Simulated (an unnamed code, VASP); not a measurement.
# Si (Silicon): VASP beside the unnamed code, part 3 of 3

One calculation is typed for both programs; each brings its own data sets. How far apart do they land? The structure shown comes from an earlier run, which isn't shown and may have moved the atoms alone.

VASP 6.6.1 and the unnamed code.

So far: The structure; the unnamed code: elastic constants, PBEsol, pair 1; VASP: elastic constants, PBEsol, pair 1; Differences; the unnamed code: elastic constants, PBEsol, pair 2; VASP: elastic constants, PBEsol, pair 2.

## Step 8: unnamed code: elastic constants, PBEsol, pair 3

Level of this step: the unnamed code beside VASP: Kohn-Sham DFT, plane waves, PBEsol (unnamed code).

Elastic constants are differences of stresses under small strains, so they test the stress and the mesh. The cell compared in this pair holds 40.05 Å³, against 40.11 Å³ for the pair before.

The structure shown comes from an earlier run, which isn't shown and may have moved the atoms alone.

File input.yaml:

```yaml
crystal:
  lattice:
    - [0.0, 2.71548, 2.71548]
    - [2.71548, 0.0, 2.71548]
    - [2.71548, 2.71548, 0.0]
  atoms:
    - { symbol: Si, position: [0.0, 0.0, 0.0] }
    - { symbol: Si, position: [0.25, 0.25, 0.25] }
kpoints:
  mp_grid: { grid: [10, 10, 10] }
hamiltonian:
  xc: pbesol
scf:
  occupations: { method: gaussian, width: 0.02 }
output:
  forces: true
  stress: true
  eigenvalues: true
elastic:
  mode: relaxed_ion
  stencil: two_point
```

Launch:

```
dft run input.yaml --threads 4 --pin off --max-ram 8192MiB --backend cpu --events-out ev --progress --plain --runs-dir out
```

Numbers of over 12 decimals in the logs are rounded to 6 here.

What it wrote:

```text
[...]
Crystal: 2 atoms, lattice volume = 40.047 Å³
Basis set: ecut = 420 eV, 749 PW (Γ), exchange–correlation on 54×54×54 points (8 copies of the dense FFT grid, shifted against one another)
Bands: 8, of which v1, the nominal top of the filled ones, is band 4 counted from 1 (3 counted from 0)
Symmetry: 48 space group operations
[...]
k-points: 47 of 1000
[...]
2.000e-3       0.1729       -1242.9842837       5   15145    801   relax 0 steps, max|allowed force component| 7.98e-17 eV/Å
[...]
δ    σ_23 (GPa)             F (eV)   n_scf  n_hpsi   n_pw
    -2.000e-3      -0.1472       -1242.9842548       6   25465    801   relax 3 steps, max|allowed force component| 9.08e-8 eV/Å
     2.000e-3       0.1472       -1242.9842548       7   26782    801   relax 2 steps, max|allowed force component| 3.66e-7 eV/Å
[key lines of the parts left out:]
SCF converged after 8 iterations
Free energy (F): -1242.984296 eV
Fermi energy:    6.415960 eV
P = ⅓ Tr σ = 0.1410 GPa (1.410 kbar)
```

It took 9.4 s on 4 threads of Intel Xeon at 2.70GHz, shared host; peak memory 0.4 GiB.

## Step 9: VASP: elastic constants, PBEsol, pair 3

The same cell, functional, mesh and smearing now go to VASP, with its own data sets.

File INCAR:

```
SYSTEM = Si
PREC = Accurate
ENCUT = 500
EDIFF = 1E-08
NELM = 120
ISMEAR = 0
SIGMA = 0.02
LREAL = .FALSE.
ALGO = Normal
GGA = PS
NBANDS = 10
LORBIT = 11
LWAVE = .FALSE.
LCHARG = .FALSE.
ISIF = 3
IBRION = 6
NFREE = 2
POTIM = 0.015
NSW = 1
LASPH = .TRUE.
GGA_COMPAT = .FALSE.
EFERMI = MIDGAP
KPAR = 2
```

File POSCAR:

```
Si
1.0
    0.0000000000      2.7154800000      2.7154800000
    2.7154800000      0.0000000000      2.7154800000
    2.7154800000      2.7154800000      0.0000000000
Si
2
Direct
    0.0000000000      0.0000000000      0.0000000000
    0.2500000000      0.2500000000      0.2500000000
```

File KPOINTS:

```
Automatic mesh
0
Gamma
10 10 10
0 0 0
```

PAW data sets: Si (PBE family, release 64).

Launch:

```
mpirun -np 2 vasp_std
```

What it wrote:

```text
[... set-up lines as in an earlier step ...]
 entering main loop
       N       E                     dE             d eps       ncg     rms          rms(c)
DAV:   1     0.433558600262E+01    0.43356E+01   -0.31060E+03   940   0.594E+02
DAV:   2    -0.112692262897E+02   -0.15605E+02   -0.14641E+02  1282   0.806E+01
DAV:   3    -0.117127622824E+02   -0.44354E+00   -0.44201E+00  1216   0.120E+01
DAV:   4    -0.117158556422E+02   -0.30934E-02   -0.30928E-02  1206   0.123E+00
[...]
DAV:  12    -0.114925695968E+02    0.14639E-07   -0.13726E-07  1030   0.242E-03    0.184E-03
DAV:  13    -0.114925696244E+02   -0.27646E-07   -0.17527E-09   700   0.262E-04    0.155E-04
DAV:  14    -0.114925696271E+02   -0.26158E-08   -0.12911E-10   524   0.904E-05
   1 F= -.11492570E+02 E0= -.11492570E+02  d E =-.741645E-63
[... from here on, the cycles between the ionic steps are left out ...]
   2 F= -.11489087E+02 E0= -.11489087E+02  d E =-.322921E-50
   3 F= -.11487192E+02 E0= -.11487192E+02  d E =-.242698E-25
   7 F= -.11487192E+02 E0= -.11487192E+02  d E =-.242666E-25
   8 F= -.11489655E+02 E0= -.11489655E+02  d E =-.821136E-57
   9 F= -.11489655E+02 E0= -.11489655E+02  d E =-.816935E-57
  10 F= -.11489655E+02 E0= -.11489655E+02  d E =-.820618E-57
  11 F= -.11489655E+02 E0= -.11489655E+02  d E =-.817341E-57
  12 F= -.11489655E+02 E0= -.11489655E+02  d E =-.819399E-57
  13 F= -.11489655E+02 E0= -.11489655E+02  d E =-.818265E-57
  14 F= -.11491060E+02 E0= -.11491060E+02  d E =-.568130E-46
  15 F= -.11491060E+02 E0= -.11491060E+02  d E =-.567956E-46
 Finite differences progress:
  Degree of freedom:   7/  7
  Displacement:        2/  2
  Total:              14/ 14
```

Hardware: 2 MPI ranks of AMD EPYC 9R45 (Zen 5), shared host.

From OUTCAR (step 9):

```text
  Total        0.0609752      0.0647291      0.0647291      0.0000000     -0.1493378      0.0000000
  in kB        2.4394619      2.5896437      2.5896437      0.0000000     -5.9746215      0.0000000
  external PRESSURE =       2.5395831 kB  Pullay stress =       0.0000000 kB

 POSITION                                       TOTAL-FORCE (eV/Angst)
 -----------------------------------------------------------------------------------
     -0.01500      0.00000      0.00000         0.201211      0.000000      0.000000
      1.35774      1.35774      1.35774        -0.201211      0.000000      0.000000
 -----------------------------------------------------------------------------------
    total drift:                                0.000027      0.000000      0.000000

  FREE ENERGIE OF THE ION-ELECTRON SYSTEM (eV)
  ---------------------------------------------------
  free  energy   TOTEN  =       -11.4910603458 eV

  energy  without entropy=      -11.4910603458  energy(sigma->0) =      -11.49106035

[... 1 part as in an earlier step ...]

[... 2 further parts left out ...]
[key lines of the parts left out:]
E-fermi :   6.0572
```

Levels, forces or a CONTCAR printed for this step are those of its last displaced cell, not of the structure at rest.

## Step 10: Side by side

Both answers:

```csv
quantity,unnamed code,VASP,difference
C11 (GPa),157.2,157.2,-0.05 %
C22 (GPa),157.2,157.2,-0.05 %
C33 (GPa),157.2,157.2,-0.05 %
C12 (GPa),63.0,63.2,-0.41 %
C13 (GPa),63.0,63.2,-0.41 %
C23 (GPa),63.0,63.2,-0.41 %
C44 (GPa),73.6,74.1,-0.67 %
C55 (GPa),73.6,74.1,-0.67 %
C66 (GPa),73.6,74.1,-0.67 %
```

## Step 11: Outcome

- difference in C44 (elastic constants, PBEsol, pair 1): -0.70 %
- difference in C44 (elastic constants, PBEsol, pair 2): -0.67 %
- difference in C44 (elastic constants, PBEsol, pair 3): -0.67 %

What this shows: The difference in C44 is -0.70 % (elastic constants, PBEsol, pair 1), within the 5 % picked in this series as the mark of a large difference. 3 further pairs of this series are not shown here. How closely two codes agree says nothing of how well the functional describes the real material.

[Lines on the potential files, build, host, timing and source positions are cut from VASP's logs without a mark.]

[Logs are printed without paths, hosts, clocks, repeated set-up lines and the standing remarks that a program may print on its own settings, such as how far it seeks lower states.]

[Hosts, paths, dates, database ids (printed as entryN), source tags and the programs' standing remarks are cut or masked in the printed files.]

[VASP runs that did not converge can be left out without a line of their own.]
